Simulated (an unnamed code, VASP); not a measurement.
# HfO2 in two plane-wave programs, part 2 of 2

Wanted: the spread between two codes on one cell, functional and k mesh. The structure shown is the end of the unnamed-code relaxation below.

VASP 6.6.1 and the unnamed code.

So far: Starting point; the unnamed code: relaxation, PBEsol.

### Step 3. VASP: single point, PBEsol

Level of this step: PBEsol; plane waves and PAW (Hf_pv, O) (VASP).

The same cell, functional, mesh and smearing now go to VASP, with its own data sets.

Lines of VASP's logs that name or quote its potential files are left out.

File INCAR:

```
SYSTEM = HfO2
PREC = Accurate
ENCUT = 600
EDIFF = 1E-06
NELM = 120
ISMEAR = -1
SIGMA = 0.02
LREAL = .FALSE.
ALGO = Normal
GGA = PS
NBANDS = 56
LASPH = .TRUE.
LORBIT = 11
LWAVE = .FALSE.
LCHARG = .FALSE.
ISIF = 2
GGA_COMPAT = .FALSE.
EFERMI = MIDGAP
KPAR = 2
```

File POSCAR:

```
HfO2
1.0
    4.8643533053      0.0000000000      0.4176665786
    0.0000000000      5.1276548890      0.0000000000
   -0.3910202588      0.0000000000      4.5625739220
Hf O
4 8
Direct
    0.2673127205      0.0323140169      0.2500551846
    0.7326872795      0.5323140169      0.2499448154
    0.7326872795      0.9676859831      0.7499448154
    0.2673127205      0.4676859831      0.7500551846
    0.4474192277      0.7499770903      0.5000085708
    0.5525807723      0.2499770903      0.9999914292
    0.5525807723      0.2500229097      0.4999914292
    0.4474192277      0.7500229097      0.0000085708
    0.1171248580      0.4078610042      0.2499401754
    0.8828751420      0.9078610042      0.2500598246
    0.8828751420      0.5921389958      0.7500598246
    0.1171248580      0.0921389958      0.7499401754
```

File KPOINTS:

```
Automatic mesh
0
Gamma
6 6 6
0 0 0
```

The projector-augmented-wave data sets are Hf_pv and O (PBE family, release 64).

On the command line:

```sh
$ mpirun -np 2 vasp_std
```

Numbers of over 12 decimals in the logs are rounded to 6 here.

The program printed:

```text
[banner, memory and clock lines left out]
running    2 mpi-ranks, on    1 nodes
 distrk:  each k-point on    1 cores,    2 groups
 distr:  one band on    1 cores,    1 groups

 POSCAR found type information on POSCAR HfO
 POSCAR found :  2 types and      12 ions
|                                                                             |
|               ----> ADVICE to this user running VASP <----                  |
|                                                                             |
|     You enforced a specific xc type in the INCAR file but a different       |
|     [... a line on the potential file left out ...]
|     I HOPE YOU KNOW WHAT YOU ARE DOING!                                     |
|                                                                             |

 LDA part: xc-table for (Slater+PW92), standard interpolation
 POSCAR, INCAR and KPOINTS ok, starting setup
 FFT: planning ... GRIDC
 FFT: planning ... GRID_SOFT
 FFT: planning ... GRID
 WAVECAR not read
 entering main loop
       N       E                     dE             d eps       ncg     rms          rms(c)
DAV:   1     0.601649624112E+03    0.60165E+03   -0.55496E+04  8960   0.180E+03
DAV:   2    -0.109136382724E+03   -0.71079E+03   -0.68945E+03 11208   0.443E+02
DAV:   3    -0.144035683144E+03   -0.34899E+02   -0.34766E+02 10544   0.876E+01
DAV:   4    -0.144438622170E+03   -0.40294E+00   -0.40227E+00 11336   0.101E+01
DAV:   5    -0.144443673351E+03   -0.50512E-02   -0.50496E-02 10600   0.104E+00    0.130E+02
DAV:   6    -0.125740419744E+03    0.18703E+02   -0.86037E+01 10352   0.400E+01    0.103E+02
DAV:   7    -0.125519219788E+03    0.22120E+00   -0.54292E+00 11104   0.110E+01    0.452E+01
DAV:   8    -0.125503064227E+03    0.16156E-01   -0.21065E-01 11048   0.288E+00    0.603E+00
DAV:   9    -0.125482990695E+03    0.20074E-01   -0.67767E-02 10264   0.136E+00    0.323E+00
DAV:  10    -0.125482175682E+03    0.81501E-03   -0.14475E-02 10800   0.604E-01    0.710E-01
DAV:  11    -0.125481883106E+03    0.29258E-03   -0.22663E-03 11168   0.270E-01    0.110E-01
DAV:  12    -0.125481918088E+03   -0.34982E-04   -0.25037E-04 10568   0.715E-02    0.173E-01
DAV:  13    -0.125481901949E+03    0.16139E-04   -0.66486E-05 10712   0.381E-02    0.302E-02
DAV:  14    -0.125481901534E+03    0.41418E-06   -0.58836E-06 10760   0.113E-02
   1 F= -.12548190E+03 E0= -.12548190E+03  d E =0.000000E+00
```

Parts of OUTCAR (step 3):

```text
ion  position               nearest neighbor table
   1  0.267  0.032  0.250-  10 1.98   8 2.04   5 2.04   9 2.06   6 2.12   7 2.12  12 2.42  12 2.42
                             4 3.20   4 3.20   3 3.24   3 3.24   2 3.43   2 3.43   3 3.49   3 3.49
   2  0.733  0.532  0.250-   9 1.98   7 2.04   6 2.04  10 2.06   5 2.12   8 2.12  11 2.42  11 2.42
                             3 3.20   3 3.20   4 3.24   4 3.24   1 3.43   1 3.43   4 3.49   4 3.49
   3  0.733  0.968  0.750-  12 1.98   6 2.04   7 2.04  11 2.06   8 2.12   5 2.12  10 2.42  10 2.42
                             2 3.20   2 3.20   1 3.24   1 3.24   4 3.43   4 3.43   1 3.49   1 3.49
   4  0.267  0.468  0.750-  11 1.98   5 2.04   8 2.04  12 2.06   7 2.12   6 2.12   9 2.42   9 2.42
                             1 3.20   1 3.20   2 3.24   2 3.24   3 3.43   3 3.43   2 3.49   2 3.49
   5  0.447  0.750  0.500-   4 2.04   1 2.04   2 2.12   3 2.12
   6  0.553  0.250  1.000-   3 2.04   2 2.04   1 2.12   4 2.12
   7  0.553  0.250  0.500-   2 2.04   3 2.04   4 2.12   1 2.12
   8  0.447  0.750  0.000-   1 2.04   4 2.04   3 2.12   2 2.12
   9  0.117  0.408  0.250-   2 1.98   1 2.06   4 2.42   4 2.42
  10  0.883  0.908  0.250-   1 1.98   2 2.06   3 2.42   3 2.42
  11  0.883  0.592  0.750-   4 1.98   3 2.06   2 2.42   2 2.42
  12  0.117  0.092  0.750-   3 1.98   4 2.06   1 2.42   1 2.42

  LATTYP: Found a simple monoclinic cell.
 ALAT       =     4.5792988149
 B/A-ratio  =     1.1197467333
 C/A-ratio  =     1.0661569747
 COS(beta)  =    -0.0001598562

 Subroutine GETGRP returns: Found  4 space group operations
 (whereof  2 operations were pure point group operations)

The static configuration has the point symmetry S_2 .
 The point group associated with its full space group is C_2h.

 Found     80 irreducible k-points:

   k-points           NKPTS =     80   k-points in BZ     NKDIM =     80   number of bands    NBANDS=     56

   dimension x,y,z NGX =    40 NGY =   42 NGZ =   40
   dimension x,y,z NGXF=    80 NGYF=   84 NGZF=   80

   ENCUT  =  600.0 eV  44.10 Ry    6.64 a.u.   9.75 10.24  9.15*2*pi/ulx,y,z

   NELECT =      88.0000    total number of electrons

 k-points in reciprocal lattice and weights: Automatic mesh
   0.00000000  0.00000000  0.00000000       0.005
   0.16666667  0.00000000 -0.00000000       0.009
   0.33333333  0.00000000 -0.00000000       0.009
   0.50000000  0.00000000 -0.00000000       0.005
   0.00000000  0.16666667  0.00000000       0.009
   0.16666667  0.16666667 -0.00000000       0.019
   0.33333333  0.16666667 -0.00000000       0.019
   0.50000000  0.16666667 -0.00000000       0.009
   0.00000000  0.33333333  0.00000000       0.009
[...]
0.33333333  0.50000000  0.50000000       0.009
   0.50000000  0.50000000  0.50000000       0.005

 average (electrostatic) potential at core
       1 -35.3139       2 -35.3139       3 -35.3139       4 -35.3139       5 -68.9065
       6 -68.9065       7 -68.9065       8 -68.9065       9 -68.6437      10 -68.6437
      11 -68.6437      12 -68.6437

 E-fermi :   7.0900

 k-point     1 :       0.0000    0.0000    0.0000
  band No.  band energies     occupation
    ...
     40       3.9440      2.00000
     41       4.2587      2.00000
     42       4.3843      2.00000
     43       4.8315      2.00000
     44       5.1100      2.00000
     45       9.8443      0.00000
     46      10.1601      0.00000
     47      10.5829      0.00000
     48      10.7322      0.00000
     49      10.8224      0.00000
    ...

 k-point     2 :       0.1667    0.0000   -0.0000
  band No.  band energies     occupation
    ...
     40       4.0326      2.00000
     41       4.1011      2.00000
     42       4.2026      2.00000
     43       4.7953      2.00000
     44       5.1807      2.00000
     45       9.5549      0.00000
     46      10.1830      0.00000
     47      10.5091      0.00000
     48      10.6403      0.00000
     49      10.9610      0.00000
    ...

 k-point     3 :       0.3333    0.0000   -0.0000
  band No.  band energies     occupation
    ...
     40       3.9462      2.00000
     41       4.2021      2.00000
     42       4.3432      2.00000
     43       4.7689      2.00000
     44       5.2726      2.00000
     45       9.0793      0.00000
     46      10.0360      0.00000
     47      10.5274      0.00000
     48      10.6039      0.00000
     49      11.1689      0.00000
    ...

  Total       18.5261275     18.1768622     18.8118144      0.0000000      0.0000000     -0.0247792
  in kB      258.9150702    254.0338529    262.9077366      0.0000000      0.0000000     -0.3463054
  external PRESSURE =     258.6188866 kB  Pullay stress =       0.0000000 kB

  energy-cutoff  :      600.00
  volume of cell :      114.64
      direct lattice vectors                 reciprocal lattice vectors
     4.864353305  0.000000000  0.417666579     0.204075467  0.000000000  0.017489611
     0.000000000  5.127654889  0.000000000     0.000000000  0.195020925  0.000000000
    -0.391020259  0.000000000  4.562573922    -0.018681451  0.000000000  0.217573499

 POSITION                                       TOTAL-FORCE (eV/Angst)
 -----------------------------------------------------------------------------------
      1.20253      0.16570      1.25254         0.095954      0.050925      0.008367
      3.46632      2.72952      1.44641        -0.095954      0.050925     -0.008367
      3.27081      4.96196      3.72770        -0.095954     -0.050925     -0.008367
      1.00702      2.39813      3.53383         0.095954     -0.050925      0.008367
      1.98089      3.84562      2.46820         0.037841      0.000049      0.003159
      2.29693      1.28180      4.79333        -0.037841      0.000049     -0.003159
      2.49244      1.28203      2.51204        -0.037841     -0.000049     -0.003159
      2.17640      3.84586      0.18691         0.037841     -0.000049      0.003159
      0.47201      2.09137      1.18929        -0.047802     -0.081006     -0.004091
      4.19684      4.65520      1.50966         0.047802     -0.081006      0.004091
      4.00133      3.03628      3.79095         0.047802      0.081006      0.004091
      0.27649      0.47246      3.47058        -0.047802      0.081006     -0.004091
 -----------------------------------------------------------------------------------
    total drift:                               -0.000000      0.000000      0.000000

  FREE ENERGIE OF THE ION-ELECTRON SYSTEM (eV)
  ---------------------------------------------------
  free  energy   TOTEN  =      -125.4819015345 eV

  energy  without entropy=     -125.4819015345  energy(sigma->0) =     -125.48190153

 total charge
# of ion       s       p       d       tot
------------------------------------------
    1        0.339   6.755   1.672   8.766
    2        0.339   6.755   1.672   8.766
    3        0.339   6.755   1.672   8.766
    4        0.339   6.755   1.672   8.766
    5        1.560   3.628   0.000   5.188
    6        1.560   3.628   0.000   5.188
    7        1.560   3.628   0.000   5.188
    8        1.560   3.628   0.000   5.188
    9        1.556   3.550   0.000   5.106
   10        1.556   3.550   0.000   5.106
   11        1.556   3.550   0.000   5.106
   12        1.556   3.550   0.000   5.106
--------------------------------------------------
tot         13.819  55.732   6.688  76.239

[... 3 further parts left out ...]
```

The run ends at a pressure of 25.86 GPa, with forces up to 0.11 eV/Å.

### Step 4. Side by side

Known differences besides the potentials themselves: the data sets hold 152 valence electrons in the unnamed code (on its PAW soft_1 files) and 88 in VASP; the unnamed code makes its cores anew for this functional, VASP keeps those of its PBE data sets; the unnamed code's pressure holds a Pulay correction, VASP's none. Total energies have different zeros and are not compared.

Compared:

```tsv
quantity	unnamed code	VASP	difference
pressure (GPa)	30.01	25.86	+4.15
gap on the k mesh (eV)	3.605	3.576	+0.029
```

Forces on 7 of the 12 atoms, those with the largest forces and the largest differences (eV/Å; atoms numbered as in POSCAR):

```tsv
atom	unnamed code x, y, z	VASP x, y, z
Hf1	0.000, 0.000, 0.000	0.096, 0.051, 0.008
Hf2	0.000, 0.000, 0.000	-0.096, 0.051, -0.008
Hf3	0.000, 0.000, 0.000	-0.096, -0.051, -0.008
Hf4	0.000, 0.000, 0.000	0.096, -0.051, 0.008
O10	0.000, 0.000, 0.000	0.048, -0.081, 0.004
O11	0.000, 0.000, 0.000	0.048, 0.081, 0.004
O12	0.000, 0.000, 0.000	-0.048, 0.081, -0.004
```

The forces differ by 50 meV/Å r.m.s., where the r.m.s. force is 0.000 eV/Å in the unnamed code and 0.050 eV/Å in VASP: the atoms lie near their places of rest in the unnamed code, so a percentage would say little (all taken over all components). A gap on the mesh is an upper bound, since the band edges may lie between its points; neither run holds spin-orbit coupling, which can move the band edges of a compound of Hf.

### Step 5. Further runs

Further runs change the set-up of one program: the unnamed code's method, potentials or start, or VASP's data sets, cutoff or form of LDA. The table gives the unnamed code less VASP for each quantity, since a change that brings one quantity closer may part another.

```tsv
run	r.m.s. force difference (meV/Å)	pressure (GPa)	gap on the k mesh (eV)
as above	50	4.1	0.029
VASP with the data sets Hf_sv and O	41	2.5	0.034
```

### Step 6. What came out

```
r.m.s. force difference (single point, PBEsol) : 50 meV/Å
difference in pressure (single point, PBEsol)  : 4.1 GPa
```

In words: The difference in pressure is 4.1 GPa (single point, PBEsol), beyond the 1 GPa picked in this series as the mark of a large difference. The data sets hold unlike numbers of valence electrons (152 in the unnamed code and 88 in VASP), so part of the differences may come from the potentials. By the marks of this series, far apart in the single point, PBEsol pair: the r.m.s. force difference, 50 meV/Å and the difference in pressure, 4.1 GPa. Single point, PBEsol, VASP with the data sets Hf_sv and O: the difference in pressure goes from 4.1 to 2.5 GPa. How closely two codes agree says nothing of how well the functional describes the real material.

[Lines on the potential files, build, host, timing and source positions are cut from VASP's logs without a mark.]

[Logs are printed without paths, hosts, clocks, repeated set-up lines and the standing remarks that a program may print on its own settings, such as how far it seeks lower states.]

[Hosts, paths, dates, database ids (printed as entryN), source tags and the programs' standing remarks are cut or masked in the printed files.]

[VASP runs that did not converge can be left out without a line of their own.]
